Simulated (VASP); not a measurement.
# ScCu2 (I4/mmm) in VASP: single point with PBEsol

Aim: the single point of ScCu2 with PBEsol.

All numbers are computed with VASP 6.6.1; they aren't measurements. Logs are shortened: lines on timing, memory, paths and dates and some standing lists are left out, and cuts for length are marked.

### 1 The cell of the first run

It takes space group I4/mmm (No. 139, tetragonal). The conventional cell has a = 3.411 Å, b = 3.411 Å, c = 8.447 Å, α = 90.00°, β = 90.00°, γ = 90.00°. Sc (site symmetry 4/mmm) has 10 Cu at 2.78 to 2.85 Å and 4 Sc at 3.41 Å within 3.7 Å. Within 3.6 Å of Cu (site symmetry 4mm) lie 9 Cu at 2.76 to 3.41 Å and 5 Sc at 2.78 to 2.85 Å.

### 2 Single point, PBEsol (Au replaced by Cu, lengths x 0.989, strained)

File INCAR:

```
SYSTEM = ScCu2
PREC = Accurate ; ENCUT = 520
EDIFF = 1E-7 ; ISMEAR = 0
SIGMA = 0.1 ; LREAL = .False.
LASPH = .True. ; NELM = 100
ALGO = Normal ; ISIF = 2
LWAVE = .False. ; LCHARG = .False.
GGA = PS ; NBANDS = 24
```

File KPOINTS:

```
regular mesh
0
Gamma
  18 18 18
  0 0 0
```

File POSCAR:

```
ScCu2
1.0
   -1.7055397724      1.7055397724      4.2236875986
    1.7055397724     -1.7055397724      4.2236875986
    1.7055397724      1.7055397724     -4.2236875986
Sc Cu
1 2
Direct
    0.0000000000      0.0000000000      0.0000000000
    0.6631085300      0.6631085300      0.0000000000
    0.3368914700      0.3368914700      0.0000000000
```

Potentials or basis: VASP PAW PBE potentials, release 64 (Sc_sv, Cu).

Command:

```bash
$ cat potpaw_PBE.64/Sc_sv/POTCAR potpaw_PBE.64/Cu/POTCAR > POTCAR
$ mpirun -np 1 vasp_std > vasp.out
```

OUTCAR:

```text
SYSTEM = ScCu2
   PREC = Accurate
   ENCUT = 520
   EDIFF = 1E-7
   ISMEAR = 0
   LREAL = .False.
   LASPH = .True.
   NELM = 100
   ISIF = 2
   GGA = PS

 ion  position               nearest neighbor table
   1  0.000  0.000  0.000-   2 2.78   2 2.78   2 2.78   3 2.78   2 2.78   3 2.78   3 2.78   3 2.78
                             2 2.85   3 2.85
   2  0.663  0.663  0.000-   3 2.76   1 2.78   1 2.78   1 2.78   1 2.78   1 2.85
   3  0.337  0.337  0.000-   2 2.76   1 2.78   1 2.78   1 2.78   1 2.78   1 2.85

  LATTYP: Found a body centered tetragonal cell.
 ALAT       =     3.4110795448
 C/A-ratio  =     2.4764521279

  Lattice vectors:

 A1 = (  -1.7055397724,   1.7055397724,   4.2236875986)
 A2 = (   1.7055397724,  -1.7055397724,   4.2236875986)
 A3 = (   1.7055397724,   1.7055397724,  -4.2236875986)

Analysis of symmetry for initial positions (statically):
=====================================================================
 Subroutine PRICEL returns:
 Original cell was already a primitive cell.

 Routine SETGRP: Setting up the symmetry group for a
 body centered tetragonal supercell.

 Subroutine GETGRP returns: Found 16 space group operations
 (whereof 16 operations were pure point group operations)
 out of a pool of 16 trial point group operations.

The static configuration has the point symmetry D_4h.

Analysis of symmetry for dynamics (positions and initial velocities):
=====================================================================
 Subroutine PRICEL returns:
 Original cell was already a primitive cell.

 Routine SETGRP: Setting up the symmetry group for a
 body centered tetragonal supercell.

 Subroutine GETGRP returns: Found 16 space group operations
 (whereof 16 operations were pure point group operations)
 out of a pool of 16 trial point group operations.

The dynamic configuration has the point symmetry D_4h.

 Subroutine INISYM returns: Found 16 space group operations
 (whereof 16 operations are pure point group operations),
 and found     1 'primitive' translations

----------------------------------------------------------------------------------------

                                     Primitive cell

  volume of cell :      49.1446

  direct lattice vectors                    reciprocal lattice vectors
    -1.705539772  1.705539772  4.223687599     0.000000000  0.293162322  0.118379967
     1.705539772 -1.705539772  4.223687599     0.293162322  0.000000000  0.118379967
     1.705539772  1.705539772 -4.223687599     0.293162322  0.293162322  0.000000000

  length of vectors
     4.863873843  4.863873843  4.863873843     0.316161294  0.316161294  0.414594132

  position of ions in fractional coordinates (direct lattice)
     0.000000000  0.000000000  0.000000000
     0.663108530  0.663108530  0.000000000
     0.336891470  0.336891470  0.000000000

  ion indices of the primitive-cell ions
   primitive index   ion index
                 1           1
                 2           2
                 3           3

----------------------------------------------------------------------------------------

 KPOINTS: regular mesh

Automatic generation of k-mesh.
 Grid dimensions read from file:
 generate k-points for:   18   18   18

 Generating k-lattice:

  Cartesian coordinates                     Fractional coordinates (reciprocal lattice)
     0.000000000  0.016286796  0.006576665     0.055555556  0.000000000 -0.000000000
     0.016286796  0.000000000  0.006576665     0.000000000  0.055555556 -0.000000000
     0.016286796  0.016286796  0.000000000     0.000000000  0.000000000  0.055555556

  Length of vectors
     0.017564516  0.017564516  0.023033007

  Shift w.r.t. Gamma in fractional coordinates (k-lattice)
     0.000000000  0.000000000  0.000000000

 Subroutine IBZKPT returns following result:
 ===========================================

 Found    480 irreducible k-points:

 Following reciprocal coordinates:
            Coordinates               Weight
  0.000000  0.000000  0.000000      1.000000
  0.055556 -0.000000  0.000000      8.000000
  0.111111 -0.000000  0.000000      8.000000
  0.166667 -0.000000  0.000000      8.000000
  0.222222 -0.000000  0.000000      8.000000
  0.277778  0.000000  0.000000      8.000000
[... 16 lines left out ...]
 -0.277778  0.055556 -0.000000     16.000000
 -0.222222  0.055556  0.000000     16.000000
 [... further k-points ...]
   k-points           NKPTS =    480   k-points in BZ     NKDIM =    480   number of bands    NBANDS=     24
   number of dos      NEDOS =    301   number of ions     NIONS =      3
   total plane-waves  NPLWV =  46656
   dimension x,y,z NGX =    36 NGY =   36 NGZ =   36
   dimension x,y,z NGXF=    72 NGYF=   72 NGZF=   72
   ions per type =               1   2
   NGX,Y,Z   is equivalent  to a cutoff of  12.30, 12.30, 12.30 a.u.
   NGXF,Y,Z  is equivalent  to a cutoff of  24.61, 24.61, 24.61 a.u.
 SYSTEM =  ScCu2
   PREC   = accura    normal or accurate (medium, high low for compatibility)
   ISTART =      0    job   : 0-new  1-cont  2-samecut
   ICHARG =      2    charge: 1-file 2-atom 10-const
   ISPIN  =      1    spin polarized calculation?
   LNONCOLLINEAR =      F non collinear calculations
   LSORBIT =      F    spin-orbit coupling
   LASPH  =      T    aspherical Exc in radial PAW
   ENCUT  =  520.0 eV  38.22 Ry    6.18 a.u.   9.04  9.04  9.04*2*pi/ulx,y,z
   NELM   =    100;   NELMIN=  2; NELMDL= -5     # of ELM steps
   EDIFF  = 0.1E-06   stopping-criterion for ELM
   LREAL  =      F    real-space projection
   EDIFFG = 0.1E-05   stopping-criterion for IOM
   NSW    =      0    number of steps for IOM
   IBRION =     -1    ionic relax: 0-MD 1-quasi-New 2-CG
   NFREE  =      0    steps in history (QN), initial steepest desc. (CG)
   ISIF   =      2    stress and relaxation
   ISYM   =      2    0-nonsym 1-usesym 2-fastsym
   POTIM  = 0.5000    time-step for ionic-motion
   TEBEG  =    0.0;   TEEND  =   0.0 temperature during run
   PSTRESS=    0.0 pullay stress
   NELECT =      33.0000    total number of electrons
   NUPDOWN=      -1.0000    fix difference up-down
   EMIN   =  10.00;   EMAX   =-10.00  energy-range for DOS
   EFERMI =   0.00;   METHOD = LEGACY
   ISMEAR =     0;   SIGMA  =   0.10  broadening in eV -4-tet -1-fermi 0-gaus
   EFERMI_NEDOS =   21; number of points for ismear=-14 and -15
   IALGO  =     38    algorithm
   IMIX   =      4    mixing-type and parameters
     AMIX     =   0.40;   BMIX     =  1.00
     AMIX_MAG =   1.60;   BMIX_MAG =  1.00
  volume/ion in A,a.u.               =      16.38       110.55
  Fermi-wavevector in a.u.,A,eV,Ry     =   1.433577  2.709067 27.961913  2.055143
  Thomas-Fermi vector in A             =   2.553080
   LORBIT       =      0    0 simple, 1 ext, 2 COOP (PROOUT), +10 PAW based schemes
   GGA     = PS    functional components
   LHFCALC =     F    Hartree Fock is set to
   AEXX    =    0.0000 exact exchange contribution
   IVDW    =     0    specifies the selected vdW correction
   LEPSILON=     F    determine dielectric tensor
   LRPA    =     F    only Hartree local field effects (RPA)
 non-spin polarized calculation
 Gauss-broadening in eV      SIGMA  =   0.10
  energy-cutoff  :      520.00
  volume of cell :       49.14
 maximum number of plane-waves:      1344
   NGX = 19   NGY = 19   NGZ = 19

 number of electron      32.9999996 magnetization

 Free energy of the ion-electron system (eV)
  ---------------------------------------------------
  ext. energy  EPLUGINS =         0.00000000
  ---------------------------------------------------
  free energy    TOTEN  =       -15.75789407 eV

  energy without entropy =      -15.75162391  energy(sigma->0) =      -15.75475899

 E-fermi :   5.2303     XC(G=0): -11.3881

 val. band max:        5.2296692307   @ k =  -0.1667   0.2222   0.1111
 cond. band min:       5.2308110038   @ k =  -0.3333   0.2222  -0.0000
 fundamental gap:      0.0011417731
 Fermi energy:         5.2303316573

 k-point     1 :       0.0000    0.0000    0.0000
  band No.  band energies     occupation
      1     -44.1156      2.00000
      2     -22.8481      2.00000
      3     -22.7665      2.00000
      4     -22.7665      2.00000
      5      -2.0812      2.00000
      6       1.7967      2.00000
[... 16 lines left out ...]
     23      14.2621      0.00000
     24      14.2621      0.00000

 k-point     2 :       0.0556   -0.0000    0.0000
  band No.  band energies     occupation
      1     -44.1152      2.00000
      2     -22.8477      2.00000
      3     -22.7711      2.00000
      4     -22.7661      2.00000
      5      -2.0294      2.00000
      6       1.7923      2.00000
[... 16 lines left out ...]
     23      13.4544      0.00000
     24      14.0845      0.00000

 k-point     3 :       0.1111   -0.0000    0.0000
  band No.  band energies     occupation
      1     -44.1141      2.00000
      2     -22.8466      2.00000
      3     -22.7843      2.00000
      4     -22.7650      2.00000
      5      -1.8754      2.00000
      6       1.7741      2.00000
[... 16 lines left out ...]
     23      12.3911      0.00000
     24      13.6734      0.00000

 k-point     4 :       0.1667   -0.0000    0.0000
  band No.  band energies     occupation
      1     -44.1125      2.00000
      2     -22.8449      2.00000
      3     -22.8045      2.00000
      4     -22.7632      2.00000
      5      -1.6229      2.00000
      6       1.7391      2.00000
[... 16 lines left out ...]
     23      11.8225      0.00000
     24      13.2564      0.00000

 k-point     5 :       0.2222   -0.0000    0.0000
  band No.  band energies     occupation
      1     -44.1104      2.00000
      2     -22.8429      2.00000
      3     -22.8291      2.00000
      4     -22.7611      2.00000
      5      -1.2789      2.00000
      6       1.6729      2.00000
[... 451 lines left out ...]
 k-point    22 :      -0.3333    0.0556    0.0000
  band No.  band energies     occupation
      1     -44.1059      2.00000
      2     -22.8792      2.00000
      3     -22.8375      2.00000
      4     -22.7612      2.00000
      5      -0.3971      2.00000
      6       1.4711      2.00000
[... 16 lines left out ...]
     23      11.8772      0.00000
     24      13.4215      0.00000

 k-point    23 :      -0.2778    0.0556   -0.0000
  band No.  band energies     occupation
      1     -44.1079      2.00000
      2     -22.8549      2.00000
      3     -22.8396      2.00000
      4     -22.7633      2.00000
      5      -0.8746      2.00000
      6       1.5947      2.00000
[... 16 lines left out ...]
     23      11.8270      0.00000
     24      12.9804      0.00000

 k-point    24 :      -0.2222    0.0556    0.0000
  band No.  band energies     occupation
      1     -44.1101      2.00000
      2     -22.8420      2.00000
      3     -22.8287      2.00000
      4     -22.7656      2.00000
      5      -1.2864      2.00000
      6       1.7046      2.00000
[... 16 lines left out ...]
     23      11.7304      0.00000
     24      12.8552      0.00000

 [... further k-points ...]
[... 5 lines left out ...]
  --------------------------------------------------------------------------------------
  -------------------------------------------------------------------------------------
  Total       -2.7856962     -2.7856962     -3.2547127      0.0000000     -0.0000000      0.0000000
  in kB      -90.8173551    -90.8173551   -106.1079110      0.0000000     -0.0000000      0.0000000
  external PRESSURE =     -95.9142071 kB  Pullay stress =       0.0000000 kB

 VOLUME and BASIS-vectors are now :
 -----------------------------------------------------------------------------
  energy-cutoff  :      520.00
  volume of cell :       49.14
      direct lattice vectors                 reciprocal lattice vectors
    -1.705539772  1.705539772  4.223687599     0.000000000  0.293162322  0.118379967
     1.705539772 -1.705539772  4.223687599     0.293162322  0.000000000  0.118379967
     1.705539772  1.705539772 -4.223687599     0.293162322  0.293162322  0.000000000

 POSITION                                       TOTAL-FORCE (eV/Angst)
 -----------------------------------------------------------------------------------
      0.00000      0.00000      0.00000         0.000000      0.000000      0.000000
      0.00000      0.00000      5.60153        -0.000000     -0.000000      0.308618
      0.00000      0.00000      2.84585        -0.000000     -0.000000     -0.308618
 -----------------------------------------------------------------------------------
    total drift:                               -0.000000      0.000000      0.000000

  FREE ENERGIE OF THE ION-ELECTRON SYSTEM (eV)
  ---------------------------------------------------
  free  energy   TOTEN  =       -15.7578940717 eV

  energy  without entropy=      -15.7516239123  energy(sigma->0) =      -15.75475899
```

Run time: 5.3 min. Hardware: 1 thread of Intel Xeon 6975P-C (Granite Rapids), shared host; peak memory 0.62 GiB.

Results:

| Item | Value |
| --- | --- |
| Free energy | -15.7579 eV |
| Pressure | -9.6 GPa |
| Largest force | 0.309 eV/Å |
| Band gap on the k mesh | zero (an odd number of electrons rules out a gap without spin polarisation) |

Forces in eV/Å, atoms in the order of the input:
```
Sc   0.000  0.000  0.000
Cu   0.000  0.000  0.309
Cu   0.000  0.000 -0.309
```

Levels at points of the mesh, in eV from the Fermi level:
```csv
k point,band 12,band 13,band 14,band 15,band 16,band 17,band 18,band 19,band 20,band 21
"(0.00, 0.00, 0.00)",-2.81,-2.80,-2.80,-2.39,-0.89,0.83,1.62,1.62,2.70,3.04
"(0.50, 0.00, 0.00)",-2.70,-2.58,-2.33,-2.27,-1.84,0.46,0.63,1.60,1.84,2.84
"(0.50, 0.50, 0.00)",-2.49,-2.46,-2.43,-1.89,-1.08,-0.58,1.37,1.37,2.32,3.32
"(0.50, 0.50, 0.50)",-2.65,-2.54,-2.54,-2.54,-2.17,0.87,2.30,2.49,2.49,3.03
```

Caveat: the cell differs from its parent crystal (Au replaced by Cu, lengths x 0.989, strained); the cell stands under tension; the PAW data sets were made with another functional, which shifts forces and pressure a little.
